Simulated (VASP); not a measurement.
# Ag (Im-3m) in VASP: single point with PBE

Aim: the single point of Ag with PBE.

All numbers are computed with VASP 6.6.1; they aren't measurements. Logs are shortened: lines on timing, memory, paths and dates and some standing lists are left out, and cuts for length are marked.

### Step 1. The cell of the first run

It takes space group Im-3m (No. 229, cubic). The conventional cell has a = 3.344 Å, b = 3.344 Å, c = 3.344 Å, α = 90.00°, β = 90.00°, γ = 90.00°. Within 3.8 Å of Ag (site symmetry m-3m) lie 14 Ag at 2.90 to 3.34 Å.

### Step 2. Single point, PBE, non-collinear spin, zero start, spin-orbit coupling

Input file INCAR:

```
PREC = Accurate
ENCUT = 520
EDIFF = 1E-6
ISMEAR = -1
SIGMA = 0.05
LREAL = False
LASPH = True
NELM = 150
ALGO = Normal
ISIF = 2
LWAVE = False
LCHARG = True
LNONCOLLINEAR = True
MAGMOM = 0 0 0
LORBIT = 11
LSORBIT = True
GGA_COMPAT = False
LORBMOM = True
LMAXMIX = 4
GGA = PE
LVHAR = True
NBANDS = 22
```

Input file KPOINTS:

```
regular mesh
0
Gamma
  9 9 9
```

Input file POSCAR:

```
Ag
1.0
   -1.6720476800      1.6720476800      1.6720476800
    1.6720476800     -1.6720476800      1.6720476800
    1.6720476800      1.6720476800     -1.6720476800
Ag
1
Direct
    0.0000000000      0.0000000000      0.0000000000
```

Potentials or basis: VASP PAW PBE potentials, release 64 (Ag).

Command:

```
cat potpaw_PBE.64/Ag/POTCAR > POTCAR
mpirun -np 1 vasp_ncl > vasp.out
```

OUTCAR:

```text
PREC = Accurate
   ENCUT = 520
   EDIFF = 1E-6
   ISMEAR = -1
   LREAL = False
   LASPH = True
   NELM = 150
   ISIF = 2
   LNONCOLLINEAR = True
   LORBIT = 11
   LSORBIT = True
   GGA = PE

 ion  position               nearest neighbor table
   1  0.000  0.000  0.000-

  LATTYP: Found a body centered cubic cell.
 ALAT       =     3.3440953600

  Lattice vectors:

 A1 = (  -1.6720476800,   1.6720476800,   1.6720476800)
 A2 = (   1.6720476800,  -1.6720476800,   1.6720476800)
 A3 = (   1.6720476800,   1.6720476800,  -1.6720476800)

Analysis of symmetry for initial positions (statically):
=====================================================================
 Subroutine PRICEL returns:
 Original cell was already a primitive cell.

 Routine SETGRP: Setting up the symmetry group for a
 body centered cubic supercell.

 Subroutine GETGRP returns: Found 48 space group operations
 (whereof 48 operations were pure point group operations)
 out of a pool of 48 trial point group operations.

The static configuration has the point symmetry O_h .

Analysis of symmetry for dynamics (positions and initial velocities):
=====================================================================
 Subroutine PRICEL returns:
 Original cell was already a primitive cell.

 Routine SETGRP: Setting up the symmetry group for a
 body centered cubic supercell.

 Subroutine GETGRP returns: Found 48 space group operations
 (whereof 48 operations were pure point group operations)
 out of a pool of 48 trial point group operations.

The dynamic configuration has the point symmetry O_h .

Analysis of structural, dynamic, and magnetic symmetry:
=====================================================================
 Subroutine PRICEL returns:
 Original cell was already a primitive cell.

 Routine SETGRP: Setting up the symmetry group for a
 body centered cubic supercell.

 Subroutine GETGRP returns: Found 48 space group operations
 (whereof 48 operations were pure point group operations)
 out of a pool of 48 trial point group operations.

The overall configuration has the point symmetry O_h .

 Subroutine INISYM returns: Found 48 space group operations
 (whereof 48 operations are pure point group operations),
 and found     1 'primitive' translations

----------------------------------------------------------------------------------------

                                     Primitive cell

  volume of cell :      18.6985

  direct lattice vectors                    reciprocal lattice vectors
    -1.672047680  1.672047680  1.672047680     0.000000000  0.299034535  0.299034535
     1.672047680 -1.672047680  1.672047680     0.299034535  0.000000000  0.299034535
     1.672047680  1.672047680 -1.672047680     0.299034535  0.299034535  0.000000000

  length of vectors
     2.896071534  2.896071534  2.896071534     0.422898695  0.422898695  0.422898695

  position of ions in fractional coordinates (direct lattice)
     0.000000000  0.000000000  0.000000000

  ion indices of the primitive-cell ions
   primitive index   ion index
                 1           1

----------------------------------------------------------------------------------------

 KPOINTS: regular mesh

Automatic generation of k-mesh.
 Grid dimensions read from file:
 generate k-points for:    9    9    9

 Generating k-lattice:

  Cartesian coordinates                     Fractional coordinates (reciprocal lattice)
     0.000000000  0.033226059  0.033226059     0.111111111  0.000000000  0.000000000
     0.033226059  0.000000000  0.033226059     0.000000000  0.111111111  0.000000000
     0.033226059  0.033226059  0.000000000     0.000000000  0.000000000  0.111111111

  Length of vectors
     0.046988744  0.046988744  0.046988744

  Shift w.r.t. Gamma in fractional coordinates (k-lattice)
     0.000000000  0.000000000  0.000000000

 Subroutine IBZKPT returns following result:
 ===========================================

 Found     35 irreducible k-points:

 Following reciprocal coordinates:
            Coordinates               Weight
  0.000000  0.000000  0.000000      1.000000
  0.111111  0.000000  0.000000     12.000000
  0.222222  0.000000  0.000000     12.000000
  0.333333  0.000000  0.000000     12.000000
  0.444444  0.000000  0.000000     12.000000
  0.111111  0.111111  0.000000     24.000000
[... 16 lines left out ...]
 -0.333333  0.444444  0.111111     48.000000
 -0.444444 -0.444444  0.111111     24.000000
 [... further k-points ...]
   k-points           NKPTS =     35   k-points in BZ     NKDIM =     35   number of bands    NBANDS=     22
   number of dos      NEDOS =    301   number of ions     NIONS =      1
   total plane-waves  NPLWV =  13824
   dimension x,y,z NGX =    24 NGY =   24 NGZ =   24
   dimension x,y,z NGXF=    48 NGYF=   48 NGZF=   48
   ions per type =               1
   NGX,Y,Z   is equivalent  to a cutoff of  13.78, 13.78, 13.78 a.u.
   NGXF,Y,Z  is equivalent  to a cutoff of  27.55, 27.55, 27.55 a.u.
 SYSTEM =  unknown system
   PREC   = accura    normal or accurate (medium, high low for compatibility)
   ISTART =      0    job   : 0-new  1-cont  2-samecut
   ICHARG =      2    charge: 1-file 2-atom 10-const
   ISPIN  =      1    spin polarized calculation?
   LNONCOLLINEAR =      T non collinear calculations
   LSORBIT =      T    spin-orbit coupling
   LASPH  =      T    aspherical Exc in radial PAW
   ENCUT  =  520.0 eV  38.22 Ry    6.18 a.u.   5.38  5.38  5.38*2*pi/ulx,y,z
   NELM   =    150;   NELMIN=  2; NELMDL= -5     # of ELM steps
   EDIFF  = 0.1E-05   stopping-criterion for ELM
   LREAL  =      F    real-space projection
[... 7 lines left out ...]
   TEBEG  =    0.0;   TEEND  =   0.0 temperature during run
   PSTRESS=    0.0 pullay stress
   NELECT =      11.0000    total number of electrons
   NUPDOWN=      -1.0000    fix difference up-down
   EMIN   =  10.00;   EMAX   =-10.00  energy-range for DOS
   EFERMI =   0.00;   METHOD = LEGACY
   ISMEAR =    -1;   SIGMA  =   0.05  broadening in eV -4-tet -1-fermi 0-gaus
   EFERMI_NEDOS =   21; number of points for ismear=-14 and -15
   IALGO  =     38    algorithm
   IMIX   =      4    mixing-type and parameters
     AMIX     =   0.40;   BMIX     =  1.00
     AMIX_MAG =   1.60;   BMIX_MAG =  1.00
  volume/ion in A,a.u.               =      18.70       126.18
  Fermi-wavevector in a.u.,A,eV,Ry     =   1.371736  2.592204 25.601518  1.881659
  Thomas-Fermi vector in A             =   2.497406
   LORBIT       =     11    0 simple, 1 ext, 2 COOP (PROOUT), +10 PAW based schemes
   GGA     = PE    functional components
   LHFCALC =     F    Hartree Fock is set to
   AEXX    =    0.0000 exact exchange contribution
   IVDW    =     0    specifies the selected vdW correction
   LEPSILON=     F    determine dielectric tensor
   LRPA    =     F    only Hartree local field effects (RPA)
  energy-cutoff  :      520.00
  volume of cell :       18.70
 maximum number of plane-waves:      1062
 NGX is ok and might be reduce to    24
   NGX = 11   NGY = 11   NGZ = 11

 number of electron      10.9999997 magnetization       0.0000000      0.0000000      0.0000000

 number of electron      10.9999997 magnetization       0.0000000     -0.0000000     -0.0000000

 number of electron      10.9999997 magnetization      -0.0000000      0.0000000      0.0000000

 Free energy of the ion-electron system (eV)
  ---------------------------------------------------
  ext. energy  EPLUGINS =         0.00000000
  ---------------------------------------------------
  free energy    TOTEN  =        -2.71717107 eV

  energy without entropy =       -2.71285091  energy(sigma->0) =       -2.71501099

 E-fermi :   7.1640     XC(G=0): -11.6675

 val. band max:        7.1320490859   @ k =  -0.3333   0.4444   0.1111
 cond. band min:       7.4484213865   @ k =  -0.4444   0.4444   0.1111
 fundamental gap:      0.3163723006
 Fermi energy:         7.1640129921

 k-point     1 :       0.0000    0.0000    0.0000
  band No.  band energies     occupation
      1       0.1052      1.00000
      2       0.1052      1.00000
      3       2.4430      1.00000
      4       2.4430      1.00000
      5       2.4430      1.00000
      6       2.4430      1.00000
[... 574 lines left out ...]
      6       2.8800      1.00000
[... 14 lines left out ...]
     21      27.0350      0.00000
     22      27.0350      0.00000

 [... further k-points ...]
[... 5 lines left out ...]
  --------------------------------------------------------------------------------------
  -------------------------------------------------------------------------------------
  Total       -0.3835098     -0.3835098     -0.3835098      0.0000000      0.0000000     -0.0000000
  in kB      -32.8610259    -32.8610259    -32.8610259      0.0000000      0.0000000     -0.0000000
  external PRESSURE =     -32.8610259 kB  Pullay stress =       0.0000000 kB

 VOLUME and BASIS-vectors are now :
 -----------------------------------------------------------------------------
  energy-cutoff  :      520.00
  volume of cell :       18.70
      direct lattice vectors                 reciprocal lattice vectors
    -1.672047680  1.672047680  1.672047680     0.000000000  0.299034535  0.299034535
     1.672047680 -1.672047680  1.672047680     0.299034535  0.000000000  0.299034535
     1.672047680  1.672047680 -1.672047680     0.299034535  0.299034535  0.000000000

 POSITION                                       TOTAL-FORCE (eV/Angst)
 -----------------------------------------------------------------------------------
      0.00000      0.00000      0.00000         0.000000      0.000000      0.000000
 -----------------------------------------------------------------------------------
    total drift:                                0.000000      0.000000      0.000000

  FREE ENERGIE OF THE ION-ELECTRON SYSTEM (eV)
  ---------------------------------------------------
  free  energy   TOTEN  =        -2.7171710735 eV

  energy  without entropy=       -2.7128509084  energy(sigma->0) =       -2.71501099

 orbital moment (x)

 # of ion     p       d       tot
 ----------------------------------------
  1        -0.000  -0.000  -0.000
 ----------------------------------------
           -0.000  -0.000  -0.000

 orbital moment (y)

 # of ion     p       d       tot
 ----------------------------------------
  1         0.000   0.000   0.000
 ----------------------------------------
            0.000   0.000   0.000

 orbital moment (z)

 # of ion     p       d       tot
 ----------------------------------------
  1         0.000   0.000   0.000
 ----------------------------------------
            0.000   0.000   0.000

 Spin-Orbit-Coupling matrix elements

 Ion:    1  E_soc:     -0.0516950
 l=   1
     0.0000000    -0.0016786    -0.0016786
    -0.0016786     0.0000000    -0.0016786
    -0.0016786    -0.0016786     0.0000000
 l=   2
     0.0000000    -0.0014449     0.0000000    -0.0014449    -0.0054924
    -0.0014449     0.0000000    -0.0041193    -0.0014449    -0.0013731
     0.0000000    -0.0041193     0.0000000    -0.0041193     0.0000000
    -0.0014449    -0.0014449    -0.0041193     0.0000000    -0.0013731
    -0.0054924    -0.0013731     0.0000000    -0.0013731     0.0000000
 l=   3
     0.0000000     0.0000000     0.0000000     0.0000000     0.0000000     0.0000000     0.0000000
     0.0000000     0.0000000     0.0000000     0.0000000     0.0000000     0.0000000     0.0000000
     0.0000000     0.0000000     0.0000000     0.0000000     0.0000000     0.0000000     0.0000000
     0.0000000     0.0000000     0.0000000     0.0000000     0.0000000     0.0000000     0.0000000
     0.0000000     0.0000000     0.0000000     0.0000000     0.0000000     0.0000000     0.0000000
     0.0000000     0.0000000     0.0000000     0.0000000     0.0000000     0.0000000     0.0000000
     0.0000000     0.0000000     0.0000000     0.0000000     0.0000000     0.0000000     0.0000000

 total charge

# of ion       s       p       d       tot
------------------------------------------
    1        0.397   0.245   9.161   9.802

 magnetization (x)

# of ion       s       p       d       tot
------------------------------------------
    1       -0.000   0.000  -0.000  -0.000

 magnetization (y)

# of ion       s       p       d       tot
------------------------------------------
    1       -0.000  -0.000  -0.000  -0.000

 magnetization (z)

# of ion       s       p       d       tot
------------------------------------------
    1       -0.000   0.000  -0.000   0.000
```

Run time: 28 s. Hardware: 1 thread of Intel Xeon Platinum 8259CL at 2.50GHz (Skylake/Cascade Lake), shared host; peak memory 0.2 GiB.

What came out:

| Quantity | Value |
| --- | --- |
| Free energy | -2.7172 eV |
| Pressure | -3.3 GPa |
| Net moment | 0.00 μB per cell |
| Valence electrons inside the program's atomic spheres | Ag 9.80 |

Moments on the atoms (μB; x, y, z):
```
Ag  0.00 0.00 0.00
```
